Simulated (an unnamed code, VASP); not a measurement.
# GaH3O3 (R-3) in two plane-wave programs, part 3 of 3

Wanted: the spread between two codes on one cell, functional and k mesh. Of the first pair: The structure shown is the start of the unnamed-code relaxation below; VASP solves that cell, so the two are compared at the walk's first step.

VASP 6.6.1 and the unnamed code.

So far. Step 3 (VASP: single point, r2SCAN, start cell, pair 1): The run ends at a pressure of -0.07 GPa, with forces up to 0.018 eV/Å.

### Step 6. VASP: single point, r2SCAN, relaxed cell, pair 2

Level of this step: r2SCAN; plane waves and PAW (Ga_d, H, O) (VASP).

The same cell, functional, mesh and smearing now go to VASP, with its own data sets.

INCAR reads:

```
SYSTEM = GaH3O3
PREC = Accurate
ENCUT = 660
EDIFF = 1E-06
NELM = 120
ISMEAR = -1
SIGMA = 0.01
LREAL = .FALSE.
ALGO = Normal
METAGGA = R2SCAN
LASPH = .TRUE.
NBANDS = 88
LORBIT = 11
LWAVE = .FALSE.
LCHARG = .FALSE.
ISIF = 2
GGA_COMPAT = .FALSE.
EFERMI = MIDGAP
LMIXTAU = .TRUE.
KPAR = 4
```

POSCAR reads:

```
GaH3O3
1.0
    5.2903778609      3.0544010821      2.1318552103
   -5.2903778609      3.0544010821      2.1318552103
    0.0000000000     -6.1088021642      2.1318552103
Ga H O
4 12 12
Direct
    0.5000000000      1.0000000000      1.0000000000
    0.5000000000      0.5000000000      0.5000000000
    0.0000000000      0.5000000000      1.0000000000
    0.0000000000      1.0000000000      0.5000000000
    0.1839724412      0.7346987892      0.5523831613
    0.9547295526      0.6559053716      0.7017685433
    0.0452704474      0.3440946284      0.2982314567
    0.8160275588      0.2653012108      0.4476168387
    0.2653012108      0.4476168387      0.8160275588
    0.3440946284      0.2982314567      0.0452704474
    0.6559053716      0.7017685433      0.9547295526
    0.7346987892      0.5523831613      0.1839724412
    0.7017685433      0.9547295526      0.6559053716
    0.5523831613      0.1839724412      0.7346987892
    0.4476168387      0.8160275588      0.2653012108
    0.2982314567      0.0452704474      0.3440946284
    0.1829291966      0.8633279349      0.6868931758
    0.8227610946      0.5150671125      0.6939714970
    0.1772389054      0.4849328875      0.3060285030
    0.8170708034      0.1366720651      0.3131068242
    0.1366720651      0.3131068242      0.8170708034
    0.4849328875      0.3060285030      0.1772389054
    0.5150671125      0.6939714970      0.8227610946
    0.8633279349      0.6868931758      0.1829291966
    0.6939714970      0.8227610946      0.5150671125
    0.6868931758      0.1829291966      0.8633279349
    0.3131068242      0.8170708034      0.1366720651
    0.3060285030      0.1772389054      0.4849328875
```

KPOINTS reads:

```
Automatic mesh
0
Gamma
5 5 5
0 0 0
```

The projector-augmented-wave data sets are Ga_d, H and O (PBE family, release 64).

On the command line:

```sh
> mpirun -np 4 vasp_std
```

The log of the run:

```text
[banner, memory and clock lines left out]
running    4 mpi-ranks, on    1 nodes
[...]
[... a notice as in an earlier step ...]

 [... a notice as in an earlier step ...]

 LDA part: xc-table for (None), standard interpolation
 POSCAR, INCAR and KPOINTS ok, starting setup
[...]
entering main loop
       N       E                     dE             d eps       ncg     rms          rms(c)
DAV:   1     0.223579385191E+04    0.22358E+04   -0.70275E+04  5016   0.279E+03
DAV:   2     0.361530714525E+03   -0.18743E+04   -0.16933E+04  4168   0.885E+02
DAV:   3    -0.195444027580E+03   -0.55697E+03   -0.53616E+03  4728   0.302E+02
DAV:   4    -0.246572068675E+03   -0.51128E+02   -0.50461E+02  4992   0.991E+01
[...]
DAV:  32    -0.199388704634E+03   -0.67990E-05   -0.12141E-05  4376   0.169E-02    0.146E-02
DAV:  33    -0.199388702157E+03    0.24764E-05   -0.23241E-06  3176   0.123E-02    0.109E-02
DAV:  34    -0.199388701895E+03    0.26222E-06   -0.50727E-06  3648   0.865E-03
   1 F= -.19938870E+03 E0= -.19938870E+03  d E =0.000000E+00
```

Hardware: 4 MPI ranks of Intel Xeon 6975P-C (Granite Rapids), shared host.

From OUTCAR (step 6):

```text
  Total        0.5040086      0.5040086      0.7242404     -0.0000069      0.0000000     -0.0000000
  in kB        3.9068503      3.9068503      5.6139897     -0.0000533      0.0000000     -0.0000000
  external PRESSURE =       4.4758968 kB  Pullay stress =       0.0000000 kB

 POSITION                                       TOTAL-FORCE (eV/Angst)
 -----------------------------------------------------------------------------------
      2.64519      1.52720      1.06593        -0.000000      0.000000      0.000000
      0.00000      0.00000      3.19778        -0.000000      0.000000      0.000000
     -2.64519      1.52720      1.06593        -0.000000      0.000000      0.000000
      0.00000     -3.05440      1.06593        -0.000000      0.000000      0.000000
     -2.91355     -0.56841      3.13607         0.105689      0.062863     -0.088212
      1.58089      0.63256      4.92971        -0.001991      0.112698      0.081079
     -1.58089     -0.63256      1.46586         0.001991     -0.112698     -0.081079
      2.91355      0.56841      3.25949        -0.105689     -0.062863      0.088212
     -0.96452     -2.80741      3.25949        -0.001597      0.122961      0.088212
      0.24263      1.68537      1.46586        -0.098594      0.054625     -0.081079
     -0.24263     -1.68537      4.92971         0.098594     -0.054625      0.081079
      0.96452      2.80741      3.13607         0.001597     -0.122961     -0.088212
     -1.33826      1.05281      4.92971        -0.096604     -0.058073      0.081079
      1.94903     -2.23900      3.13607        -0.107286      0.060098     -0.088212
[...]
-----------------------------------------------------------------------------------
    total drift:                                0.000000      0.000000     -0.000000

  FREE ENERGIE OF THE ION-ELECTRON SYSTEM (eV)
  ---------------------------------------------------
  free  energy   TOTEN  =      -199.3887018951 eV

  energy  without entropy=     -199.3887018951  energy(sigma->0) =     -199.38870190

[... 1 part as in an earlier step ...]

[... 2 further parts left out ...]
[key lines of the parts left out:]
E-fermi :   3.2344
```

The run ends at a pressure of 0.45 GPa, with forces up to 0.15 eV/Å.

### Step 7. Differences

What differs besides the data sets and the points named for the pairs above, as far as they apply: the cutoff is 500 eV in the unnamed code and 660 eV in VASP; the unnamed code's pressure holds a Pulay correction, VASP's none. Total energies have different zeros and are not compared.

Both answers:

```
              quantity  unnamed  VASP  difference
        pressure (GPa)    0.00   0.45       -0.45
gap on the k mesh (eV)   4.935  4.932      +0.004
```

Forces on 7 of the 28 atoms, those with the largest forces and the largest differences (eV/Å; atoms numbered as in POSCAR):

```
atom        unnamed x, y, z           VASP x, y, z
  H5   0.002, 0.000, -0.001   0.106, 0.063, -0.088
  H8   -0.002, 0.000, 0.001  -0.106, -0.063, 0.088
  H9    0.000, 0.002, 0.001   -0.002, 0.123, 0.088
 H12  0.000, -0.002, -0.001  0.002, -0.123, -0.088
 H14  -0.001, 0.001, -0.001  -0.107, 0.060, -0.088
 H15   0.001, -0.001, 0.001   0.107, -0.060, 0.088
 H16    0.000, 0.000, 0.000   0.097, 0.058, -0.081
```

The forces differ by 63 meV/Å r.m.s., where the r.m.s. force is 0.001 eV/Å in the unnamed code and 0.064 eV/Å in VASP: the atoms lie near their places of rest in the unnamed code, so a percentage would say little (all taken over all components). A gap on the mesh is an upper bound, since the band edges may lie between its points.

### Step 8. Results

| Item | Value |
| --- | --- |
| r.m.s. force difference (single point, r2SCAN, start cell, pair 1) | 62 meV/Å |
| r.m.s. force difference (single point, r2SCAN, relaxed cell, pair 2) | 63 meV/Å |

In words: The r.m.s. force difference is 63 meV/Å (single point, r2SCAN, relaxed cell, pair 2), beyond the 12 meV/Å picked in this series as the mark of a large difference. What causes the difference of the single point, r2SCAN, start cell, pair 1 pair stays open here. What causes the difference of the single point, r2SCAN, relaxed cell, pair 2 pair stays open here. Such differences can come from data sets, numerical settings and the points named under the comparisons, not from the functional's error against experiment.

[Lines on the potential files, build, host, timing and source positions are cut from VASP's logs without a mark.]

[Logs are printed without paths, hosts, clocks, repeated set-up lines and the standing remarks that a program may print on its own settings, such as how far it seeks lower states.]

[Hosts, paths, dates, database ids (printed as entryN), source tags and the programs' standing remarks are cut or masked in the printed files.]

[VASP runs that did not converge can be left out without a line of their own.]
